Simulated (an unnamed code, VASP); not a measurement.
# Cross-check of Cu2O between VASP and the unnamed code

One calculation is typed for both programs; each brings its own data sets and cutoff. How far apart do they land? The cell comes out of the VASP series on this material, whose earlier steps may have relaxed, scaled or displaced it; both programs get it as it stands.

Calculated with the unnamed code; plane waves, with VASP 6.6.1 beside it; zone-centre phonons at PBEsol and band structure at HSE06.

**1. Set-up**

Symmetry: Pn-3m, No. 224, cubic system. The conventional cell has a = 4.260 Å, b = 4.260 Å, c = 4.260 Å, α = 90.00°, β = 90.00°, γ = 90.00°. Cu has 2 O at 1.84 Å nearest. Nearest to O lie 4 Cu at 1.84 Å. Farther neighbours and most contacts between anions are not listed.

**2. The unnamed code: zone-centre phonons, PBEsol**

The unnamed code runs on its default PAW (the set named soft_2) files.

Second derivatives magnify differences that forces hide, and they need a tight electronic threshold.

input.yaml

```yaml
crystal:
  lattice:
    - [4.26, 0.0, 0.0]
    - [0.0, 4.26, 0.0]
    - [0.0, 0.0, 4.26]
  atoms:
    - { symbol: Cu, position: [0.25, 0.25, 0.25] }
    - { symbol: Cu, position: [0.25, 0.75, 0.75] }
    - { symbol: Cu, position: [0.75, 0.75, 0.25] }
    - { symbol: Cu, position: [0.75, 0.25, 0.75] }
    - { symbol: O, position: [0.0, 0.0, 0.0] }
    - { symbol: O, position: [0.5, 0.5, 0.5] }
hamiltonian:
  xc: pbesol
  pseudopotentials: { kind: paw }
kpoints:
  mp_grid: { grid: [6, 6, 6] }
scf:
  occupations: { method: fixed }
phonons:
  method: dfpt
  qpoints: [[0, 0, 0]]
  dielectric: true
  rigid_motions: translations
```

Launch:

```sh
> dft run input.yaml --threads 4 --pin off --max-ram 9216MiB --backend cpu --events-out ev --progress --plain --runs-dir out
```

Numbers of over 12 decimals in the logs are rounded to 6 here.

Log:

```text
Engine: dft, x86_64-unknown-linux-gnu
Pseudopotentials: kind: paw
Pseudopotential: Cu, paw, valence charge 19, recommended cutoff 420 eV (normal), Cu.paw
Pseudopotential: O, paw, valence charge 6, recommended cutoff 420 eV (normal), O.paw
Functional definition: PBEsol
  exchange = pbesol_x
  correlation = pbesol_c
Crystal: 6 atoms, lattice volume = 77.309 Å³
Basis set: ecut = 420 eV, 1503 PW (Γ), exchange–correlation on 60×60×60 points (8 copies of the dense FFT grid, shifted against one another)
Bands: 53, of which v1, the nominal top of the filled ones, is band 44 counted from 1 (43 counted from 0)
Symmetry: 48 space group operations
k-points: 68 of 216 (irreducible under 2 space group operations, time reversal used)
Non-local potential: Cu, projectors of the file, l = 0: 3, l = 1: 2, l = 2: 3, l = 3: 1
Non-local potential: O, projectors of the file, l = 0: 2, l = 1: 2, l = 2: 1
PAW form: soft (Blöchl's): semilocal exchange-correlation on the pseudo side does not see the compensation charge
PAW frozen core: Cu, regenerated for the run's functional, and the local potential with it (the file was generated under x = pbe(κ = 0.804, μ = 0.219515), c = pbe(β = 0.066725))
PAW frozen core: O, regenerated for the run's functional, and the local potential with it (the file was generated under x = pbe(κ = 0.804, μ = 0.219515), c = pbe(β = 0.066725))
PAW one-centre angular grid: Cu, 590 points (default); XC on 64 Gauss nodes
PAW one-centre angular grid: O, 110 points (default); XC on 64 Gauss nodes
Initial density: superposition of atomic densities (neutral atoms: chi_scale 0, normalization atom), corrected by the library's trained network
Initial wavefunctions: pseudopotential atomic-orbital guess
Functional: x = pbesol(κ = 0.804, μ = 0.123457), c = pbesol(β = 0.046)
SCF iter   1: F=—  HF=-27473.971347 eV  |F-HF|=—  |Δ(HF+E_count)|=         —  Δρ=1.99e-2  dr2=2.01e-1  ethr=1.77e-3  ⟨swp⟩=4.8  Hψ=11628  notcnv=0  defer=444
preconditioner: auto → Resta (q_TF=auto, 2.788 Å⁻¹)  ε∞=11.2  [insulator: Δε(μ)=0.493 eV  Ē_g=9.886 eV  n_scr=26 (ndim 8)  ℏωp=31.6 eV  f_vac=0.023  ε∞_Penn≈11.2]
SCF iter   2: F=—  HF=-27473.938447 eV  |F-HF|=—  |Δ(HF+E_count)|=   3.29e-2  Δρ=9.75e-3  dr2=3.80e-2  ethr=2.28e-4  ⟨swp⟩=2.2  Hψ=6099  notcnv=0  defer=457
SCF iter   3: F=—  HF=-27473.924423 eV  |F-HF|=—  |Δ(HF+E_count)|=   1.40e-2  Δρ=3.98e-3  dr2=8.28e-3  ethr=4.32e-5  ⟨swp⟩=2.6  Hψ=5864  notcnv=0  defer=459
SCF iter   4: F=—  HF=-27473.923105 eV  |F-HF|=—  |Δ(HF+E_count)|=   1.32e-3  Δρ=1.36e-3  dr2=1.26e-3  ethr=9.41e-6  ⟨swp⟩=2.5  Hψ=4684  notcnv=0  defer=466
SCF iter   5: F=—  HF=-27473.922916 eV  |F-HF|=—  |Δ(HF+E_count)|=   1.88e-4  Δρ=3.80e-4  dr2=6.68e-5  ethr=1.43e-6  ⟨swp⟩=2.2  Hψ=4595  notcnv=0  defer=252
SCF iter   6: F=—  HF=-27473.922949 eV  |F-HF|=—  |Δ(HF+E_count)|=   3.25e-5  Δρ=7.55e-5  dr2=3.97e-6  ethr=7.59e-8  ⟨swp⟩=2.1  Hψ=5119  notcnv=0  defer=216
SCF iter   7: F=—  HF=-27473.922946 eV  |F-HF|=—  |Δ(HF+E_count)|=   3.30e-6  Δρ=3.77e-5  dr2=8.97e-7  ethr=4.51e-9  ⟨swp⟩=1.5  Hψ=4257  notcnv=0  defer=216
SCF iter   8: F=—  HF=-27473.922946 eV  |F-HF|=—  |Δ(HF+E_count)|=   2.69e-9  Δρ=2.71e-6  dr2=4.73e-9  ethr=1.02e-9  ⟨swp⟩=2.1  Hψ=4888  notcnv=0  defer=216
SCF iter   9: F=—  HF=-27473.922946 eV  |F-HF|=—  |Δ(HF+E_count)|=   3.40e-9  Δρ=6.56e-7  dr2=2.54e-10  ethr=5.38e-12  ⟨swp⟩=2.1  Hψ=5178  notcnv=0  defer=216
SCF iter  10: F=-27473.922946 eV  HF=-27473.922946 eV  |F-HF|=1.82e-11  |Δ(HF+E_count)|=  1.02e-10  Δρ=1.54e-7  dr2=1.79e-11  ethr=1.00e-12  ⟨swp⟩=10.7  Hψ=19523  notcnv=0
SCF 1 converged in 10 iterations: F = -27473.922946 eV  dr2 = 1.79e-11
  greatest PAW one-centre occupation: 1.000 electrons in one spin orbital (limit 2), on the Cu atom at site 3 (counted from 0), in its partial waves of l = 0
DFPT response loops at Γ: preconditioner auto → Resta (q_TF=auto, 2.788 Å⁻¹)  ε∞=11.0 (no band partly filled); β = 1.00, the filter's whole step (`scf.mixing.beta` (0.50) is not read by the response loops at its default; to damp them type it under 1.00, their step now; it binds the ground state too); Broyden in place of MSR1
── the response to a field inside a basis, on 10×10×10 k-points: an SCF that follows is theirs, and a resumed run solves both again ──
Bands: 45, of which v1, the nominal top of the filled ones, is band 44 counted from 1 (43 counted from 0)
k-points: 35
Initial density: handed on by an earlier stage of this run
Initial wavefunctions: pseudopotential atomic-orbital guess (no wavefunctions were taken with the density)
Eigensolver: Dense (35 Hₖ)
SCF iter   1: F=—  HF=-27473.838152 eV  |F-HF|=—  |Δ(HF+E_count)|=         —  Δρ=3.87e-4  dr2=2.77e-5  ethr=1.00e-1
preconditioner: auto → Resta (q_TF=auto, 2.788 Å⁻¹)  ε∞=29.0  [insulator: Δε(μ)=0.525 eV  Ē_g=5.968 eV  n_scr=26 (ndim 8)  ℏωp=31.6 eV  f_vac=0.018  ε∞_Penn≈29.0]
SCF iter   2: F=—  HF=-27473.838158 eV  |F-HF|=—  |Δ(HF+E_count)|=   5.98e-6  Δρ=3.22e-4  dr2=4.37e-5  ethr=3.15e-8
SCF iter   3: F=—  HF=-27473.838158 eV  |F-HF|=—  |Δ(HF+E_count)|=   1.43e-7  Δρ=1.49e-4  dr2=6.66e-6  ethr=3.15e-8
SCF iter   4: F=—  HF=-27473.838155 eV  |F-HF|=—  |Δ(HF+E_count)|=   2.64e-6  Δρ=3.31e-5  dr2=5.37e-7  ethr=7.57e-9
SCF iter   5: F=—  HF=-27473.838155 eV  |F-HF|=—  |Δ(HF+E_count)|=   6.83e-8  Δρ=2.15e-5  dr2=2.94e-7  ethr=6.10e-10
SCF iter   6: F=-27473.838155 eV  HF=-27473.838155 eV  |F-HF|=4.39e-8  |Δ(HF+E_count)|=   7.35e-8  Δρ=8.74e-6  dr2=5.18e-8  ethr=3.34e-10
SCF 1 converged in 6 iterations: F = -27473.838155 eV  dr2 = 5.18e-8
DFPT response loops at Γ: preconditioner auto → Resta (q_TF=auto, 2.788 Å⁻¹)  ε∞=10.7 (no band partly filled); β = 1.00, the filter's whole step (`scf.mixing.beta` (0.50) is not read by the response loops at its default; to damp them type it under 1.00, their step now; it binds the ground state too); Broyden in place of MSR1
WARN: field response: ε∞ stands inside a basis, on 10×10×10 points; the force constants stand on the 6×6×6 k-mesh, whose period is 8.48 times the interband length at k = (0.0000, 0.0000, 0.0000), direct gap 0.498 eV, under 14: take them and everything formed from them as unconverged, and compare with a denser kpoints.mp_grid
SCF converged after 10 iterations
Free energy (F): -27473.922946 eV
Harris-Foulkes:  -27473.922946 eV  (|F-HF|=1.82e-11)
Internal energy: -27473.922946 eV  (E = F + TS)
E sigma→0 (E₀):  -27473.922946 eV
Fermi energy:    10.827861 eV
--- Per-component energies (eV) ---
  E_band       = -1839.513925
  E_kinetic    = 1543.121987
  E_local      = -19733.125000  (includes V_loc(G=0)·N_el)
  E_nonlocal   = 1684.263667
  E_hartree    = 8599.095057
  E_xc         = -493.694662
  E_vxc        = -637.856973  (∫ρ·V_xc dr)
  E_paw        = -6824.226176  (= ΣΔE_a)
  E_vpaw       = -1894.113923  (= ΣTr[D̂ρ^β])
  E_aug_tail   = 0.005945  (compensation charges beyond the density's cutoff)
  E_ewald      = -12250.259150
  E_core_change = 0.895385  (= ΣΔE_core)
  E_smearing   = -0.000000  (= −TS)
  E_closure    = -0.000000  (closes the sum)
  Σ components = -27473.922946   (vs F -27473.922946, Δ=0.00e0)
--- Band table (eV; the first three rows and the last of 68) ---
  k-point 0: bands = [... 40 lower, 9.2791, 10.8279, 10.8279, 10.8279, 11.3260, 11.9741, 11.9741, 18.6934, ... 5 higher]
  k-point 1: bands = [... 40 lower, 9.2546, 9.9458, 10.7586, 10.7586, 11.5667, 12.4173, 12.9152, 18.2152, ... 5 higher]
  k-point 2: bands = [... 40 lower, 9.4251, 9.4251, 10.5722, 10.5722, 12.2211, 13.5042, 13.5325, 16.7699, ... 5 higher]
  k-point 67: bands = [... 40 lower, 9.8201, 10.2609, 10.2609, 10.2609, 13.1956, 13.1956, 13.1956, 15.6679, ... 5 higher]
--- Phonons (Γ-DFPT): 2 representative perturbations + reference, on 68 of 216 k-points (Σ response iterations 8) ---
  k mesh reduced under 2 symmetry operations, with k and −k counted as one. Each operation leaves every solved perturbation unchanged. A smaller set is not considered because the run solves the response to a homogeneous field
  ASR residual: 4.150e-5 → 0.000e0 eV/Å²; symmetrization residual: 1.468e-6 eV/Å²
  ASR residual per site (eV/Å²): 1.61e-5 1.61e-5 1.61e-5 1.61e-5 4.15e-5 4.15e-5
  Γ frequencies (cm⁻¹): 0.00 0.00 0.00 70.67 70.67 70.67 81.61 81.61 148.85 148.85 148.85 342.45 509.59 509.59 509.59 623.05 623.05 623.05
  ε∞ (high-frequency dielectric tensor):
        9.440270     0.000000     0.000000
        0.000000     9.440270     0.000000
        0.000000     0.000000     9.440270
  ε⁰ (static dielectric tensor: ions relaxed, cell fixed):
       10.295091    -0.000000     0.000000
       -0.000000    10.295091     0.000000
        0.000000     0.000000    10.295091
  ε⁰ − ε∞ (ionic part):
        0.854821    -0.000000     0.000000
       -0.000000     0.854821     0.000000
        0.000000     0.000000     0.854821
  softest optical mode at Γ: 70.67 cm⁻¹; the repairs (sum rule, projections) moved no ω² at Γ by more than (1.07 cm⁻¹)²
  Born effective charges Z* (e; rows j = field, columns β = displacement):
    site 0:
         0.82145    0.40449    0.40449
         0.40449    0.82145    0.40449
         0.40449    0.40449    0.82145
    site 1:
         0.82145   -0.40449   -0.40449
        -0.40449    0.82145    0.40449
        -0.40449    0.40449    0.82145
    site 2:
         0.82145    0.40449   -0.40449
         0.40449    0.82145   -0.40449
        -0.40449   -0.40449    0.82145
    site 3:
         0.82145   -0.40449    0.40449
        -0.40449    0.82145   -0.40449
         0.40449   -0.40449    0.82145
    site 4:
        -1.64291   -0.00000    0.00000
         0.00000   -1.64291   -0.00000
        -0.00000    0.00000   -1.64291
    site 5:
[...]
Z* charge neutrality: 4.232e-4 e pre-enforcement
  solved inside a basis spanned on kpoints, on 10×10×10 k-points transformed towards the longest dipole: ε∞ is read to err by 3.1e-2, Z* by 2.0e-2 e (field_mesh: kpoints solves on kpoints); Z* is corrected for what the basis lacks
  optical modes at Γ without the LO–TO term, one row a degenerate level:
      ω (cm⁻¹)  modes    IR ((D/Å)²/amu)
[...]
optical modes at Γ + LO–TO along q̂ = [1.0000, 0.0000, 0.0000]:
      ω (cm⁻¹)  modes    IR ((D/Å)²/amu)
[...]
optical modes at Γ + LO–TO along q̂ = [0.0000, 1.0000, 0.0000]:
      ω (cm⁻¹)  modes    IR ((D/Å)²/amu)
[...]
optical modes at Γ + LO–TO along q̂ = [0.0000, 0.0000, 1.0000]:
      ω (cm⁻¹)  modes    IR ((D/Å)²/amu)
         70.67      3             0.0000
         81.61      2             0.0000
        148.85      2             0.3376
        150.39      1             0.1467
        342.45      1             0.0000
        509.59      3             0.0000
        623.05      2            18.1415
        644.00      1             9.0928
--- Phonons (arbitrary-q DFPT): 1 explicit q-point ---
  q = [0, 0, 0] (of the zone-centre solve; hermiticity 1.46e-7, symmetrization 2.10e-8): -0.00 0.00 0.00 70.67 70.67 70.67 81.61 81.61 148.85 148.85 148.85 342.45 509.59 509.59 509.59 623.05 623.05 623.05
  sum rule: each row above includes the acoustic sum rule's correction from the zone centre's row sums; it moved no ω² by more than (0.84 cm⁻¹)²
```

Run time: 40 s. Hardware: 4 threads of Intel Xeon Platinum 8488C (Sapphire Rapids), shared host; peak memory 1.5 GiB; 2.5 min of CPU time.

In the SCF lines HF is the Harris–Foulkes energy and dr2 the Hartree energy of the density residual, in eV; the loop may stop once dr2 is under the threshold and the program's other checks hold. Hψ counts applications of the Hamiltonian.

[end of part 1 of 4]

[Lines on the potential files, build, host, timing and source positions are cut from VASP's logs without a mark.]

[Logs are printed without paths, hosts, clocks, repeated set-up lines and the standing remarks that a program may print on its own settings, such as how far it seeks lower states.]

[Hosts, paths, dates, database ids (printed as entryN), source tags and the programs' standing remarks are cut or masked in the printed files.]
